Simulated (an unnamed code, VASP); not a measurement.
# NiS in two plane-wave programs

Wanted: the spread between two codes on one cell, functional and k mesh.

Calculated with the unnamed code; plane waves, with VASP 6.6.1 beside it; single point at PBEsol, DFT+U, band structure at PBEsol and band structure at r2SCAN.

In doubt: warnings of the run leave room for a lower electronic state, so energies may not be the lowest and differences between runs may mislead.

## 1. The structure

Symmetry: P6_3/mmc, No. 194, hexagonal system. The conventional cell has a = 3.430 Å, b = 3.430 Å, c = 5.340 Å, α = 90.00°, β = 90.00°, γ = 120.00°. Ni has 6 S at 2.39 Å and 2 Ni at 2.67 Å nearest. Nearest to S lie 6 Ni at 2.39 Å. Farther neighbours and most contacts between anions are not listed.

As a file:

```xyz
8
Lattice="6.8600 0.0000 0.0000 1.7150 2.9705 0.0000 3.4300 0.0000 5.3400" Properties=species:S:1:pos:R:3 pbc="T T T"
Ni    0.0000    0.0000    0.0000
Ni    3.4300    0.0000    0.0000
Ni    6.8600    0.0000    2.6700
Ni    3.4300    0.0000    2.6700
S     6.8600    1.9803    1.3350
S     3.4300    1.9803    1.3350
S     8.5750    0.9902    4.0050
S     5.1450    0.9902    4.0050
```

## 2. VASP: single point, PBEsol, DFT+U

With cell and atoms fixed, the geometry can't cause a difference; cores, projectors, grids and the points listed under the comparison can.

Lines of VASP's logs that name or quote its potential files are left out.

INCAR

```
SYSTEM = NiS
PREC = Accurate
ENCUT = 400
EDIFF = 1E-06
NELM = 100
ISMEAR = -1
SIGMA = 0.05
LREAL = .FALSE.
ALGO = Normal
GGA = PS
NBANDS = 44
ISPIN = 2
MAGMOM = 1 -1 1 -1 0 0 0 0
LDAU = .TRUE.
LDAUTYPE = 2
LDAUL = 2 -1
LDAUU = 4 0
LDAUJ = 0 0
LDAUPRINT = 1
LASPH = .TRUE.
LMAXMIX = 4
LORBIT = 11
LWAVE = .FALSE.
LCHARG = .FALSE.
KPAR = 8
ISIF = 2
```

POSCAR

```
NiS
1.0
    6.8600000000      0.0000000000      0.0000000000
    1.7150000000      2.9704671350      0.0000000000
    3.4300000000      0.0000000000      5.3400000000
Ni S
4 4
Direct
    0.0000000000      0.0000000000      0.0000000000
    0.5000000000      0.0000000000      0.0000000000
    0.7500000000      0.0000000000      0.5000000000
    0.2500000000      0.0000000000      0.5000000000
    0.7083333333      0.6666666667      0.2500000000
    0.2083333333      0.6666666667      0.2500000000
    0.7916666667      0.3333333333      0.7500000000
    0.2916666667      0.3333333333      0.7500000000
```

KPOINTS

```
Automatic mesh
0
Gamma
8 8 8
0 0 0
```

The projector-augmented-wave data sets are Ni and S (PBE family, release 64).

Run with:

```
mpirun -np 8 vasp_std
```

Numbers of over 12 decimals in the logs are rounded to 6 here.

Log:

```text
[banner, memory and clock lines left out]
running    8 mpi-ranks, on    1 nodes
 distrk:  each k-point on    1 cores,    8 groups
 distr:  one band on    1 cores,    1 groups

 POSCAR found type information on POSCAR NiS
 POSCAR found :  2 types and       8 ions
|                                                                             |
|           W    W    AA    RRRRR   N    N  II  N    N   GGGG   !!!           |
|           W    W   A  A   R    R  NN   N  II  NN   N  G    G  !!!           |
|           W    W  A    A  R    R  N N  N  II  N N  N  G       !!!           |
|           W WW W  AAAAAA  RRRRR   N  N N  II  N  N N  G  GGG   !            |
|           WW  WW  A    A  R   R   N   NN  II  N   NN  G    G                |
|           W    W  A    A  R    R  N    N  II  N    N   GGGG   !!!           |
|                                                                             |
|     For optimal performance we recommend to set                             |
|       NCORE = 2 up to number-of-cores-per-socket                            |
|     NCORE specifies how many cores store one orbital (NPAR=cpu/NCORE).      |
|     This setting can greatly improve the performance of VASP for DFT.       |
|     The default, NCORE=1 might be grossly inefficient on modern             |
|     multi-core architectures or massively parallel machines. Do your        |
|     Unfortunately you need to use the default for GW and RPA                |
|     calculations (for HF NCORE is supported but not extensively tested      |
|     yet).                                                                   |
|                                                                             |

|                                                                             |
|               ----> ADVICE to this user running VASP <----                  |
|                                                                             |
|     You enforced a specific xc type in the INCAR file but a different       |
|     [... a line on the potential file left out ...]
|     I HOPE YOU KNOW WHAT YOU ARE DOING!                                     |
|                                                                             |

 LDA part: xc-table for (Slater+PW92), standard interpolation
 POSCAR, INCAR and KPOINTS ok, starting setup
 FFT: planning ... GRIDC
 FFT: planning ... GRID_SOFT
 FFT: planning ... GRID
 WAVECAR not read
 entering main loop
       N       E                     dE             d eps       ncg     rms          rms(c)
DAV:   1     0.475702988598E+03    0.47570E+03   -0.23469E+04 16736   0.140E+03
DAV:   2     0.205709541367E+02   -0.45513E+03   -0.43088E+03 16784   0.342E+02
DAV:   3    -0.343204570604E+02   -0.54891E+02   -0.51775E+02 18280   0.134E+02
DAV:   4    -0.369194923712E+02   -0.25990E+01   -0.25568E+01 20696   0.283E+01
DAV:   5    -0.370055883875E+02   -0.86096E-01   -0.85970E-01 20820   0.534E+00    0.263E+01
DAV:   6    -0.385001885959E+02   -0.14946E+01   -0.33170E+01 20348   0.903E+01    0.242E+01
DAV:   7    -0.354544782101E+02    0.30457E+01   -0.12726E+01 19204   0.692E+01    0.103E+01
DAV:   8    -0.362228282237E+02   -0.76835E+00   -0.14081E+00 25080   0.124E+01    0.928E+00
DAV:   9    -0.363607876352E+02   -0.13796E+00   -0.22116E-01 26596   0.971E+00    0.674E+00
DAV:  10    -0.363257664865E+02    0.35021E-01   -0.39486E-01 27204   0.106E+01    0.448E+00
DAV:  11    -0.363188722969E+02    0.68942E-02   -0.41596E-01 27636   0.739E+00    0.142E+00
DAV:  12    -0.363344583806E+02   -0.15586E-01   -0.85156E-02 25924   0.308E+00    0.682E-01
DAV:  13    -0.363349595882E+02   -0.50121E-03   -0.24157E-02 30428   0.225E+00    0.403E-01
DAV:  14    -0.363363545482E+02   -0.13950E-02   -0.89795E-03 21584   0.149E+00    0.231E-01
DAV:  15    -0.363363770680E+02   -0.22520E-04   -0.19875E-03 20580   0.362E-01    0.924E-02
DAV:  16    -0.363364032774E+02   -0.26209E-04   -0.26447E-04 19756   0.386E-01    0.377E-02
DAV:  17    -0.363364040915E+02   -0.81411E-06   -0.13078E-04 21824   0.103E-01    0.207E-02
DAV:  18    -0.363364059987E+02   -0.19073E-05   -0.23952E-05 22640   0.121E-01    0.166E-02
DAV:  19    -0.363364079975E+02   -0.19988E-05   -0.69960E-06 19768   0.375E-02    0.844E-03
DAV:  20    -0.363364072380E+02    0.75952E-06   -0.85678E-07  9632   0.136E-02
   1 F= -.36336407E+02 E0= -.36334848E+02  d E =-.311761E-02  mag=    -0.0000
```

Parts of OUTCAR (step 2):

```text
ion  position               nearest neighbor table
   1  0.000  0.000  0.000-   6 2.39   7 2.39   5 2.39   8 2.39   5 2.39   8 2.39   4 2.67   3 2.67

  LATTYP: Found a body centered orthorhombic cell.
 ALAT       =     3.4300000000
 B/A-ratio  =     1.7320508076
 C/A-ratio  =     3.1137026239

 Subroutine GETGRP returns: Found  8 space group operations
 (whereof  4 operations were pure point group operations)

The static configuration has the point symmetry C_2h.
 The point group associated with its full space group is D_2h.

 Found     95 irreducible k-points:

   k-points           NKPTS =     95   k-points in BZ     NKDIM =     95   number of bands    NBANDS=     44

   dimension x,y,z NGX =    48 NGY =   24 NGZ =   42
   dimension x,y,z NGXF=    96 NGYF=   48 NGZF=   84

   ENCUT  =  400.0 eV  29.40 Ry    5.42 a.u.  11.19  5.59 10.35*2*pi/ulx,y,z

   NELECT =      64.0000    total number of electrons

 k-points in reciprocal lattice and weights: Automatic mesh
   0.00000000  0.00000000  0.00000000       0.002
   0.12500000  0.00000000  0.00000000       0.008
   0.25000000  0.00000000  0.00000000       0.008
   0.37500000  0.00000000  0.00000000       0.008
   0.50000000  0.00000000  0.00000000       0.004
   0.00000000  0.12500000  0.00000000       0.008
   0.12500000  0.12500000  0.00000000       0.008
   0.25000000  0.12500000  0.00000000       0.016
   0.37500000  0.12500000  0.00000000       0.016
[...]
o =  0.9818  v =  0.0000  0.0000  0.0000  0.0000  0.0000  0.2668  0.7324  0.0000  0.4228  0.4622      0.0000  0.0000  0.0000  0.0000  0.0000  0.0000  0.0000  0.0000  0.0000  0.0000
  o =  0.9865  v =  0.0000  0.0000  0.0000  0.0000  0.0000 -0.5018  0.4073  0.0263 -0.7054  0.2897      0.0000  0.0000  0.0000  0.0000  0.0000  0.0000  0.0000  0.0000  0.0000  0.0000

 average (electrostatic) potential at core
       1 -83.2034       2 -83.2034       3 -83.2034       4 -83.2034       5 -83.6358
       6 -83.6358       7 -83.6915       8 -83.6915

 E-fermi :   8.3115

 spin component 1
 k-point     1 :       0.0000    0.0000    0.0000
  band No.  band energies     occupation
    ...
     28       7.0962      1.00000
     29       7.1058      1.00000
     30       7.4512      1.00000
     31       7.7386      0.99999
     32       7.8994      0.99974
     33       8.4850      0.03018
     34       8.9858      0.00000
     35      10.0689      0.00000
     36      10.2270      0.00000
     37      11.9199      0.00000
    ...

 k-point     2 :       0.1250    0.0000    0.0000
  band No.  band energies     occupation
    ...
     28       6.8852      1.00000
     29       7.0590      1.00000
     30       7.4578      1.00000
     31       7.6488      1.00000
     32       7.7855      0.99997
     33       8.5708      0.00557
     34       8.9706      0.00000
     35      10.0146      0.00000
     36      10.0613      0.00000
     37      11.7103      0.00000
    ...

 k-point     3 :       0.2500    0.0000    0.0000
  band No.  band energies     occupation
    ...
     28       6.4930      1.00000
     29       6.9132      1.00000
     30       7.2416      1.00000
     31       7.5286      1.00000
     32       7.7605      0.99998
     33       8.7548      0.00014
     34       8.9175      0.00001
     35       9.6650      0.00000
     36      10.0562      0.00000
     37      11.8474      0.00000
    ...

 k-point     4 :       0.3750    0.0000    0.0000
  band No.  band energies     occupation
    ...
     28       6.3372      1.00000
     29       6.7269      1.00000
     30       6.8298      1.00000
     31       7.6181      1.00000
     32       7.7710      0.99998
     33       8.8162      0.00004
     34       8.9192      0.00001
     35       9.4495      0.00000
     36      10.0694      0.00000
     37      12.3012      0.00000
    ...

 k-point     5 :       0.5000    0.0000    0.0000
  band No.  band energies     occupation
    ...
     28       6.3208      1.00000
     29       6.6254      1.00000
     30       6.6354      1.00000
     31       7.6550      1.00000
     32       7.7768      0.99998
     33       8.7548      0.00014
     34       8.9837      0.00000
     35       9.3916      0.00000
     36      10.0803      0.00000
     37      12.9364      0.00000
    ...

 k-point     6 :       0.0000    0.1250    0.0000
  band No.  band energies     occupation
    ...
     28       6.2886      1.00000
     29       6.6851      1.00000
     30       6.9778      1.00000
     31       7.5847      1.00000
     32       8.1102      0.98247
     33       8.4901      0.02736
     34       9.3876      0.00000
     35       9.5860      0.00000
     36      10.2269      0.00000
     37      12.6066      0.00000
    ...

  Total       -0.4543061     -0.4779620     -0.9263208     -0.0204866      0.0000000      0.0000000
  in kB       -6.6891204     -7.0374255    -13.6389791     -0.3016411      0.0000000      0.0000000
  external PRESSURE =      -9.1218417 kB  Pullay stress =       0.0000000 kB

  energy-cutoff  :      400.00
  volume of cell :      108.82
      direct lattice vectors                 reciprocal lattice vectors
     6.860000000  0.000000000  0.000000000     0.145772595 -0.084161847 -0.093632959
     1.715000000  2.970467135  0.000000000     0.000000000  0.336647387  0.000000000
     3.430000000  0.000000000  5.340000000     0.000000000  0.000000000  0.187265918

 POSITION                                       TOTAL-FORCE (eV/Angst)
 -----------------------------------------------------------------------------------
      0.00000      0.00000      0.00000         0.387291     -0.223602     -0.130413
      3.43000      0.00000      0.00000         0.387291     -0.223602     -0.130413
      6.86000      0.00000      2.67000         0.387291     -0.223602      0.130413
      3.43000      0.00000      2.67000         0.387291     -0.223602      0.130413
      6.86000      1.98031      1.33500        -0.372282      0.214937      0.000000
      3.43000      1.98031      1.33500        -0.372282      0.214937      0.000000
      8.57500      0.99016      4.00500        -0.402300      0.232268      0.000000
      5.14500      0.99016      4.00500        -0.402300      0.232268      0.000000
 -----------------------------------------------------------------------------------
    total drift:                               -0.000015      0.000008     -0.000001

  FREE ENERGIE OF THE ION-ELECTRON SYSTEM (eV)
  ---------------------------------------------------
  free  energy   TOTEN  =       -36.3364072380 eV

  energy  without entropy=      -36.3332896290  energy(sigma->0) =      -36.33484843

 total charge
# of ion       s       p       d       tot
------------------------------------------
    1        0.384   0.461   8.385   9.230
    2        0.384   0.461   8.385   9.230
    3        0.384   0.461   8.385   9.230
    4        0.384   0.461   8.385   9.230
    5        1.331   2.362   0.000   3.693
    6        1.331   2.362   0.000   3.693
    7        1.323   2.366   0.000   3.690
    8        1.323   2.366   0.000   3.690
--------------------------------------------------
tot          6.845  11.300  33.541  51.686

 magnetization (x)
# of ion       s       p       d       tot
------------------------------------------
    1        0.005   0.003   1.253   1.261
    2       -0.005  -0.003  -1.253  -1.261
    3        0.005   0.003   1.253   1.261
    4       -0.005  -0.003  -1.253  -1.261
    5        0.012   0.049   0.000   0.061
    6       -0.012  -0.049   0.000  -0.061
    7        0.000   0.000   0.000   0.000
    8        0.000   0.000   0.000   0.000
--------------------------------------------------
tot          0.000   0.000   0.000   0.000

[... 1 further part left out ...]
```

The run ends at a pressure of -0.91 GPa, with forces up to 0.47 eV/Å.

(Continued in part 2 of 3.)

[Lines on the potential files, build, host, timing and source positions are cut from VASP's logs without a mark.]

[Logs are printed without paths, hosts, clocks, repeated set-up lines and the standing remarks that a program may print on its own settings, such as how far it seeks lower states.]

[Hosts, paths, dates, database ids (printed as entryN), source tags and the programs' standing remarks are cut or masked in the printed files.]
